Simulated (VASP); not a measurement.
# CsPbBr3: phonons from a supercell, part 2 of 6

Aim: the phonon dispersion and thermal properties of CsPbBr3. The start is a cell from a database of measured crystal structures.

VASP 6.6.1; LDA; plane waves and PAW (Pb, Cs_sv, Br).

So far. Step 2 (Relax the host): The run ended after 3 ionic steps, 0.070 eV below its first step, once forces and stress met EDIFFG = -0.02.

**3. Relax the host again, on a new basis**

The volume changed by more than 5 %, so the plane waves of the start no longer fit; a second relaxation removes that error.

The input, INCAR:

```
SYSTEM = CsPbBr3
PREC = Accurate
ENCUT = 350
EDIFF = 1E-06
NELM = 120
ISMEAR = 0
SIGMA = 0.05
LREAL = .FALSE.
ALGO = Normal
GGA = CA
NBANDS = 23
LORBIT = 11
LWAVE = .FALSE.
LCHARG = .FALSE.
KPAR = 4
LASPH = .TRUE.
IBRION = 2
NSW = 30
ISIF = 3
EDIFFG = -0.02
POTIM = 0.4
```

The input, POSCAR:

```
CsPbBr3
1.0
    5.7418346879      0.0000000000      0.0000000000
    0.0000000000      5.7418346879      0.0000000000
    0.0000000000      0.0000000000      5.7418346879
Pb Cs Br
1 1 3
Direct
    0.5000000000      0.5000000000      0.5000000000
    0.0000000000      0.0000000000      0.0000000000
    0.5000000000      0.5000000000      0.0000000000
    0.5000000000      0.0000000000      0.5000000000
    0.0000000000      0.5000000000      0.5000000000
```

The input, KPOINTS:

```
Automatic mesh
0
Gamma
4 4 4
0 0 0
```

PAW data sets: Pb, Cs_sv and Br (LDA family, release 64).

The run is started by

```bash
$ mpirun -np 4 vasp_std
```

Log:

```text
[banner, memory and clock lines left out]
running    4 mpi-ranks, on    1 nodes
 distrk:  each k-point on    1 cores,    4 groups
 distr:  one band on    1 cores,    1 groups

 POSCAR found type information on POSCAR PbCsBr
 POSCAR found :  3 types and       5 ions
 LDA part: xc-table for (Slater(with rela. corr.)+CA(PZ))
 , standard interpolation
 POSCAR, INCAR and KPOINTS ok, starting setup
 FFT: planning ... GRIDC
 FFT: planning ... GRID_SOFT
 FFT: planning ... GRID
 WAVECAR not read
 entering main loop
       N       E                     dE             d eps       ncg     rms          rms(c)
DAV:   1     0.191395306068E+03    0.19140E+03   -0.10767E+04   460   0.897E+02
DAV:   2     0.471250612731E+00   -0.19092E+03   -0.18461E+03   669   0.177E+02
DAV:   3    -0.180907371853E+02   -0.18562E+02   -0.18516E+02   544   0.637E+01
DAV:   4    -0.183574761685E+02   -0.26674E+00   -0.26641E+00   551   0.912E+00
DAV:   5    -0.183612626843E+02   -0.37865E-02   -0.37858E-02   572   0.108E+00    0.130E+01
DAV:   6    -0.179329913434E+02    0.42827E+00   -0.71073E-01   551   0.328E+00    0.774E+00
DAV:   7    -0.178809660711E+02    0.52025E-01   -0.44221E-01   523   0.251E+00    0.247E+00
DAV:   8    -0.178740922917E+02    0.68738E-02   -0.40060E-02   572   0.863E-01    0.142E+00
DAV:   9    -0.178727532128E+02    0.13391E-02   -0.72827E-03   516   0.341E-01    0.386E-01
DAV:  10    -0.178727944457E+02   -0.41233E-04   -0.32986E-04   572   0.886E-02    0.793E-02
DAV:  11    -0.178728004229E+02   -0.59773E-05   -0.47518E-05   565   0.314E-02    0.580E-02
DAV:  12    -0.178727988282E+02    0.15947E-05   -0.17981E-05   580   0.177E-02    0.274E-02
DAV:  13    -0.178727985961E+02    0.23211E-06   -0.18438E-06   379   0.687E-03
   1 F= -.17872799E+02 E0= -.17872799E+02  d E =-.178728E+02
 curvature:   0.00 expect dE= 0.000E+00 dE for cont linesearch  0.000E+00
 trial: gam= 0.00000 g(F)=  0.000E+00 g(S)=  0.856E-02 ort = 0.000E+00 (trialstep = 0.100E+01)
 search vector abs. value=  0.856E-02
 bond charge predicted
       N       E                     dE             d eps       ncg     rms          rms(c)
DAV:   1    -0.179146567620E+02   -0.41858E-01   -0.68516E-01   502   0.385E+00    0.117E+00
DAV:   2    -0.178835654307E+02    0.31091E-01   -0.58120E-02   502   0.106E+00    0.379E-01
DAV:   3    -0.178785439225E+02    0.50215E-02   -0.17716E-02   481   0.559E-01    0.193E-01
DAV:   4    -0.178782090279E+02    0.33489E-03   -0.34655E-04   538   0.973E-02    0.148E-01
DAV:   5    -0.178780520838E+02    0.15694E-03   -0.40268E-04   530   0.858E-02    0.750E-02
DAV:   6    -0.178780544877E+02   -0.24039E-05   -0.26225E-05   530   0.194E-02    0.755E-02
DAV:   7    -0.178780554439E+02   -0.95616E-06   -0.19876E-06   388   0.607E-03
   2 F= -.17878055E+02 E0= -.17878055E+02  d E =-.525685E-02
 trial-energy change:   -0.005257  1 .order   -0.004994   -0.008564   -0.001424
 step:   1.1589(harm=  1.1995)  dis= 0.00000  next Energy=   -17.878170 (dE=-0.537E-02)
 bond charge predicted
       N       E                     dE             d eps       ncg     rms          rms(c)
DAV:   1    -0.178791421070E+02   -0.10876E-02   -0.17281E-02   502   0.613E-01    0.196E-01
DAV:   2    -0.178784370381E+02    0.70507E-03   -0.12726E-03   502   0.158E-01    0.599E-02
DAV:   3    -0.178783099203E+02    0.12712E-03   -0.40410E-04   481   0.848E-02    0.351E-02
DAV:   4    -0.178783003293E+02    0.95910E-05   -0.94128E-06   508   0.155E-02    0.255E-02
DAV:   5    -0.178782966422E+02    0.36871E-05   -0.10253E-05   552   0.128E-02    0.146E-02
DAV:   6    -0.178782967116E+02   -0.69398E-07   -0.61275E-07   336   0.298E-03
   3 F= -.17878297E+02 E0= -.17878297E+02  d E =-.549812E-02
 curvature:  -0.57 expect dE=-0.606E-04 dE for cont linesearch -0.606E-04
 trial: gam=-0.09864 g(F)=  0.153E-68 g(S)=  0.105E-03 ort = 0.950E-03 (trialstep = 0.103E+01)
 search vector abs. value=  0.130E-05
 reached required accuracy - stopping structural energy minimisation
```

Wall time 20 s (4 MPI ranks of AMD EPYC 7R43, shared host); peak memory 0.66 GiB; 75 s of CPU time.

OUTCAR, selected parts (step 3):

```text
  LATTYP: Found a simple cubic cell.
 ALAT       =     5.7418346879

The static configuration has the point symmetry O_h .

 Found     10 irreducible k-points:

   k-points           NKPTS =     10   k-points in BZ     NKDIM =     10   number of bands    NBANDS=     23

   ENCUT  =  350.0 eV  25.72 Ry    5.07 a.u.   8.76  8.76  8.76*2*pi/ulx,y,z

   NELECT =      34.0000    total number of electrons

 E-fermi :   1.6424

 k-point     1 :       0.0000    0.0000    0.0000
  band No.  band energies     occupation
    ...
     13      -1.1115      2.00000
     14      -1.1115      2.00000
     15      -0.9645      2.00000
     16      -0.9645      2.00000
     17      -0.9645      2.00000
     18       3.8110      0.00000
     19       4.8983      0.00000
     20       4.8983      0.00000
     21       5.7265      0.00000
     22       5.7265      0.00000
    ...

 k-point     2 :       0.2500    0.0000    0.0000
  band No.  band energies     occupation
    ...
     13      -1.1891      2.00000
     14      -1.1891      2.00000
     15      -1.0381      2.00000
     16      -1.0381      2.00000
     17      -0.9319      2.00000
     18       4.4522      0.00000
     19       5.2927      0.00000
     20       5.3973      0.00000
     21       5.5976      0.00000
     22       5.9413      0.00000
    ...

  Total        0.0674701      0.0674701      0.0674701     -0.0000000     -0.0000000     -0.0000000
  in kB        0.5618260      0.5618260      0.5618260     -0.0000000     -0.0000000     -0.0000000
  external PRESSURE =       0.5618260 kB  Pullay stress =       0.0000000 kB

  energy-cutoff  :      350.00
  volume of cell :      192.41
      direct lattice vectors                 reciprocal lattice vectors
     5.773068380  0.000000000  0.000000000     0.173218111 -0.000000000 -0.000000000
     0.000000000  5.773068380 -0.000000000    -0.000000000  0.173218111  0.000000000
     0.000000000 -0.000000000  5.773068380    -0.000000000  0.000000000  0.173218111

 POSITION                                       TOTAL-FORCE (eV/Angst)
 -----------------------------------------------------------------------------------
      2.88653      2.88653      2.88653        -0.000000      0.000000      0.000000
      0.00000      0.00000      0.00000        -0.000000      0.000000      0.000000
      2.88653      2.88653      0.00000        -0.000000      0.000000      0.000000
      2.88653      0.00000      2.88653         0.000000     -0.000000      0.000000
      0.00000      2.88653      2.88653         0.000000     -0.000000      0.000000
 -----------------------------------------------------------------------------------
    total drift:                               -0.000000      0.000000      0.000000

  FREE ENERGIE OF THE ION-ELECTRON SYSTEM (eV)
  ---------------------------------------------------
  free  energy   TOTEN  =       -17.8782967116 eV

  energy  without entropy=      -17.8782967116  energy(sigma->0) =      -17.87829671

 total charge
# of ion       s       p       d       tot
------------------------------------------
    1        1.838   1.003   0.167   3.007
    2        1.835   4.685   0.015   6.535
    3        1.614   3.241   0.009   4.864
    4        1.614   3.241   0.009   4.864
    5        1.614   3.241   0.009   4.864
--------------------------------------------------
tot          8.513  15.411   0.209  24.134

[... 3 parts as in an earlier step ...]

[... 7 further parts left out ...]
```

CONTCAR:

```
CsPbBr3
   1.00000000000000
     5.7730683797596480    0.0000000000000000    0.0000000000000000
     0.0000000000000000    5.7730683797596480   -0.0000000000000000
     0.0000000000000000   -0.0000000000000000    5.7730683797596480
  Pb              Cs              Br
     1     1     3
Direct
     0.5000000000000000    0.5000000000000000    0.5000000000000000
     0.0000000000000000    0.0000000000000000    0.0000000000000000
     0.5000000000000000    0.5000000000000000    0.0000000000000000
     0.5000000000000000    0.0000000000000000    0.5000000000000000
     0.0000000000000000    0.5000000000000000    0.5000000000000000
```

The steps of the relaxation:

```
step  energy less that of the first step (eV)  largest force (eV/Å)  pressure (GPa)  volume (Å³)
   1                                   0.0000                0.0000            0.51       189.30
   2                                  -0.0053                0.0000            0.08       191.98
   3                                  -0.0055                0.0000            0.06       192.41
```

| conventional cell, symmetrised | before | after | change |
| --- | --- | --- | --- |
| a (Å) | 5.742 | 5.773 | +0.5 % |
| b (Å) | 5.742 | 5.773 | +0.5 % |
| c (Å) | 5.742 | 5.773 | +0.5 % |
| volume (Å³/atom) | 37.86 | 38.48 | +1.6 % |

The relaxed structure:

```xyz
5
Lattice="5.7731 0.0000 0.0000 0.0000 5.7731 0.0000 0.0000 0.0000 5.7731" Properties=species:S:1:pos:R:3 pbc="T T T"
Pb    2.8865    2.8865    2.8865
Cs    0.0000    0.0000    0.0000
Br    2.8865    2.8865    0.0000
Br    2.8865    0.0000    2.8865
Br    0.0000    2.8865    2.8865
```

This step gave:

- electronic cycles: 26
- free energy (TOTEN): -17.88 eV
- Fermi energy: 1.642 eV
- pressure: 0.05618 GPa
- gap on the k-mesh: 1.123 eV
- least direct gap on the k-mesh: 1.123 eV

The run ended after 3 ionic steps, 0.005 eV below its first step, once forces and stress met EDIFFG = -0.02.

**4. Tight relaxation**

Force constants are second derivatives, so residual forces and stress must first be far smaller than in an ordinary relaxation. Mesh or cutoff differ from the step before, as the input shows, which can move the cell too.

The input, INCAR:

```
SYSTEM = CsPbBr3
PREC = Accurate
ENCUT = 350
EDIFF = 1E-08
NELM = 120
ISMEAR = 0
SIGMA = 0.05
LREAL = .FALSE.
ALGO = Fast
GGA = CA
NBANDS = 23
LORBIT = 11
LWAVE = .FALSE.
LCHARG = .FALSE.
KPAR = 4
LASPH = .TRUE.
IBRION = 1
NSW = 30
ISIF = 3
EDIFFG = -0.002
POTIM = 0.4
```

POSCAR: that of step 3 with these lines changed.

```diff
@@ -2,5 +2,5 @@
 1.0
-    5.7418346879      0.0000000000      0.0000000000
-    0.0000000000      5.7418346879      0.0000000000
-    0.0000000000      0.0000000000      5.7418346879
+    5.7730683798      0.0000000000      0.0000000000
+    0.0000000000      5.7730683798      0.0000000000
+    0.0000000000      0.0000000000      5.7730683798
 Pb Cs Br
```

The input, KPOINTS:

```
Automatic mesh
0
Gamma
5 5 5
0 0 0
```

The run is started by

```bash
$ mpirun -np 4 vasp_std
```

Log:

```text
[... set-up lines as in an earlier step ...]
 entering main loop
       N       E                     dE             d eps       ncg     rms          rms(c)
DAV:   1     0.183820269212E+03    0.18382E+03   -0.10814E+04   460   0.904E+02
DAV:   2    -0.864273517880E+00   -0.18468E+03   -0.17870E+03   632   0.175E+02
DAV:   3    -0.181976727790E+02   -0.17333E+02   -0.17291E+02   572   0.628E+01
DAV:   4    -0.184260189851E+02   -0.22835E+00   -0.22811E+00   579   0.865E+00
DAV:   5    -0.184293215262E+02   -0.33025E-02   -0.33023E-02   551   0.103E+00    0.122E+01
RMM:   6    -0.179963590696E+02    0.43296E+00   -0.63309E-01   460   0.265E+00    0.730E+00
RMM:   7    -0.179609032079E+02    0.35456E-01   -0.72803E-01   460   0.264E+00    0.188E+00
RMM:   8    -0.179418898900E+02    0.19013E-01   -0.12832E-01   460   0.139E+00    0.503E-01
RMM:   9    -0.179415974013E+02    0.29249E-03   -0.98180E-03   461   0.480E-01    0.337E-01
RMM:  10    -0.179416642746E+02   -0.66873E-04   -0.20383E-03   477   0.168E-01    0.165E-01
RMM:  11    -0.179414763840E+02    0.18789E-03   -0.97708E-04   460   0.127E-01    0.433E-02
RMM:  12    -0.179414856999E+02   -0.93158E-05   -0.84513E-05   460   0.455E-02    0.252E-02
RMM:  13    -0.179414787731E+02    0.69268E-05   -0.19855E-05   463   0.186E-02    0.103E-02
RMM:  14    -0.179414784543E+02    0.31886E-06   -0.52391E-06   473   0.856E-03    0.163E-02
RMM:  15    -0.179414786103E+02   -0.15604E-06   -0.78251E-07   494   0.346E-03    0.195E-02
RMM:  16    -0.179414783466E+02    0.26368E-06   -0.15333E-06   459   0.439E-03    0.415E-03
RMM:  17    -0.179414783924E+02   -0.45838E-07   -0.28183E-07   430   0.229E-03    0.243E-03
RMM:  18    -0.179414783823E+02    0.10166E-07   -0.37659E-08   361   0.807E-04    0.178E-03
RMM:  19    -0.179414783603E+02    0.21967E-07   -0.21725E-08   307   0.607E-04    0.127E-03
RMM:  20    -0.179414783539E+02    0.64315E-08   -0.14209E-08   253   0.484E-04
   1 F= -.17941478E+02 E0= -.17941478E+02  d E =-.179415E+02
 BRION: g(F)=  0.000E+00 g(S)=  0.957E-03
 bond charge predicted
       N       E                     dE             d eps       ncg     rms          rms(c)
DAV:   1    -0.179462529956E+02   -0.47746E-02   -0.77934E-02   586   0.130E+00    0.393E-01
RMM:   2    -0.179426758730E+02    0.35771E-02   -0.60827E-03   460   0.329E-01    0.134E-01
RMM:   3    -0.179421111568E+02    0.56472E-03   -0.33790E-03   460   0.248E-01    0.596E-02
RMM:   4    -0.179420966647E+02    0.14492E-04   -0.19253E-04   461   0.759E-02    0.397E-02
RMM:   5    -0.179420859453E+02    0.10719E-04   -0.72542E-05   460   0.412E-02    0.140E-02
RMM:   6    -0.179420864617E+02   -0.51642E-06   -0.13968E-05   477   0.186E-02    0.134E-02
RMM:   7    -0.179420864649E+02   -0.31941E-08   -0.25192E-06   478   0.765E-03    0.605E-03
RMM:   8    -0.179420863847E+02    0.80253E-07   -0.62868E-07   462   0.395E-03    0.110E-03
RMM:   9    -0.179420864083E+02   -0.23659E-07   -0.23751E-07   452   0.216E-03    0.120E-03
RMM:  10    -0.179420864020E+02    0.63285E-08   -0.30850E-08   331   0.941E-04
   2 F= -.17942086E+02 E0= -.17942086E+02  d E =-.608048E-03
 BRION: g(F)=  0.461E-67 g(S)=  0.705E-04 retain N=  1 mean eig= 1.37
 eig:   1.372
 bond charge predicted
       N       E                     dE             d eps       ncg     rms          rms(c)
DAV:   1    -0.179427140439E+02   -0.62764E-03   -0.10807E-02   551   0.485E-01    0.146E-01
RMM:   2    -0.179422180616E+02    0.49598E-03   -0.84769E-04   460   0.123E-01    0.499E-02
RMM:   3    -0.179421401998E+02    0.77862E-04   -0.46545E-04   460   0.920E-02    0.223E-02
RMM:   4    -0.179421382135E+02    0.19862E-05   -0.26536E-05   461   0.281E-02    0.149E-02
RMM:   5    -0.179421366912E+02    0.15223E-05   -0.10040E-05   460   0.153E-02    0.519E-03
RMM:   6    -0.179421367659E+02   -0.74659E-07   -0.19422E-06   477   0.692E-03    0.496E-03
RMM:   7    -0.179421367643E+02    0.16012E-08   -0.32476E-07   473   0.280E-03    0.222E-03
RMM:   8    -0.179421367516E+02    0.12699E-07   -0.94095E-08   447   0.151E-03    0.398E-04
RMM:   9    -0.179421367546E+02   -0.30495E-08   -0.29564E-08   323   0.790E-04
   3 F= -.17942137E+02 E0= -.17942137E+02  d E =-.503526E-04
 BRION: g(F)=  0.305E-66 g(S)=  0.229E-07 retain N=  1 mean eig= 1.40
 eig:   1.397
 reached required accuracy - stopping structural energy minimisation
```

Wall time 28 s (4 MPI ranks); peak memory 0.64 GiB.

OUTCAR, selected parts (step 4):

```text
  LATTYP: Found a simple cubic cell.
 ALAT       =     5.7730683798

The static configuration has the point symmetry O_h .

 Found     10 irreducible k-points:

   ENCUT  =  350.0 eV  25.72 Ry    5.07 a.u.   8.81  8.81  8.81*2*pi/ulx,y,z

   NELECT =      34.0000    total number of electrons

 E-fermi :   0.9603

 k-point     1 :       0.0000    0.0000    0.0000
  band No.  band energies     occupation
    ...
     13      -1.0910      2.00000
     14      -1.0910      2.00000
     15      -0.9406      2.00000
     16      -0.9406      2.00000
     17      -0.9406      2.00000
     18       3.8534      0.00000
     19       4.9268      0.00000
     20       4.9268      0.00000
     21       5.7612      0.00000
     22       5.7612      0.00000
    ...

 k-point     2 :       0.2000    0.0000    0.0000
  band No.  band energies     occupation
    ...
     13      -1.1439      2.00000
     14      -1.1439      2.00000
     15      -0.9934      2.00000
     16      -0.9934      2.00000
     17      -0.9481      2.00000
     18       4.2858      0.00000
     19       5.1930      0.00000
     20       5.2636      0.00000
     21       5.9011      0.00000
     22       6.0544      0.00000
    ...

  Total       -0.0009941     -0.0009941     -0.0009941     -0.0000000     -0.0000000      0.0000000
  in kB       -0.0083319     -0.0083319     -0.0083319     -0.0000000     -0.0000000      0.0000000
  external PRESSURE =      -0.0083319 kB  Pullay stress =       0.0000000 kB

  energy-cutoff  :      350.00
  volume of cell :      191.17
      direct lattice vectors                 reciprocal lattice vectors
     5.760641354  0.000000000 -0.000000000     0.173591782 -0.000000000  0.000000000
     0.000000000  5.760641354  0.000000000    -0.000000000  0.173591782  0.000000000
    -0.000000000 -0.000000000  5.760641354     0.000000000 -0.000000000  0.173591782

 POSITION                                       TOTAL-FORCE (eV/Angst)
 -----------------------------------------------------------------------------------
      2.88032      2.88032      2.88032        -0.000000      0.000000      0.000000
      0.00000      0.00000     -0.00000        -0.000000      0.000000      0.000000
      2.88032      2.88032     -0.00000        -0.000000      0.000000      0.000000
      2.88032     -0.00000      2.88032        -0.000000     -0.000000      0.000000
     -0.00000      2.88032      2.88032         0.000000     -0.000000      0.000000
 -----------------------------------------------------------------------------------
    total drift:                                0.000000      0.000000      0.000000

  FREE ENERGIE OF THE ION-ELECTRON SYSTEM (eV)
  ---------------------------------------------------
  free  energy   TOTEN  =       -17.9421367546 eV

  energy  without entropy=      -17.9421367546  energy(sigma->0) =      -17.94213675

 total charge
# of ion       s       p       d       tot
------------------------------------------
    1        1.828   1.040   0.165   3.033
    2        1.835   4.685   0.015   6.535
    3        1.615   3.237   0.010   4.862
    4        1.615   3.237   0.010   4.862
    5        1.615   3.237   0.010   4.862
--------------------------------------------------
tot          8.508  15.437   0.210  24.154

[... 4 parts as in an earlier step ...]

[... 7 further parts left out ...]
```

CONTCAR:

```
CsPbBr3
   1.00000000000000
     5.7606413539676788    0.0000000000000000   -0.0000000000000000
     0.0000000000000000    5.7606413539676788    0.0000000000000000
    -0.0000000000000000   -0.0000000000000000    5.7606413539676788
  Pb              Cs              Br
     1     1     3
Direct
     0.5000000000000000    0.5000000000000000    0.5000000000000000
     0.0000000000000000    0.0000000000000000    0.0000000000000000
     0.5000000000000000    0.5000000000000000    0.0000000000000000
     0.5000000000000000   -0.0000000000000000    0.5000000000000000
    -0.0000000000000000    0.5000000000000000    0.5000000000000000
```

Relaxation path:

| step | energy less that of the first step (eV) | largest force (eV/Å) | pressure (GPa) | volume (Å³) |
| --- | --- | --- | --- | --- |
| 1 | 0.0000 | 0.0000 | -0.17 | 192.41 |
| 2 | -0.0006 | 0.0000 | -0.05 | 191.50 |
| 3 | -0.0007 | 0.0000 | 0.00 | 191.17 |

```
conventional cell, symmetrised  before  after  change
                         a (Å)   5.773  5.761  -0.2 %
                         b (Å)   5.773  5.761  -0.2 %
                         c (Å)   5.773  5.761  -0.2 %
              volume (Å³/atom)   38.48  38.23  -0.6 %
```

The relaxed structure:

```xyz
5
Lattice="5.7606 0.0000 0.0000 0.0000 5.7606 0.0000 0.0000 0.0000 5.7606" Properties=species:S:1:pos:R:3 pbc="T T T"
Pb    2.8803    2.8803    2.8803
Cs    0.0000    0.0000    0.0000
Br    2.8803    2.8803    0.0000
Br    2.8803    0.0000    2.8803
Br    0.0000    2.8803    2.8803
```

Numbers from this step:

```yaml
electronic_cycles: 39
free_energy_toten: -17.94 eV
fermi_energy: 0.9603 eV
pressure: -8.33e-4 GPa
gap_on_the_k_mesh: 2.426 eV
least_direct_gap_on_the_k_mesh: 2.426 eV
```

The run ended after 3 ionic steps, 0.001 eV below its first step, once forces and stress met EDIFFG = -0.002.

(Continued in part 3 of 6.)

[Lines on the potential files, build, host, timing and source positions are cut from VASP's logs without a mark.]

[Logs are printed without paths, hosts, clocks, repeated set-up lines and the standing remarks that a program may print on its own settings, such as how far it seeks lower states.]

[Hosts, paths, dates, database ids (printed as entryN), source tags and the programs' standing remarks are cut or masked in the printed files.]

[Runs that stopped without an error message from VASP are left out.]
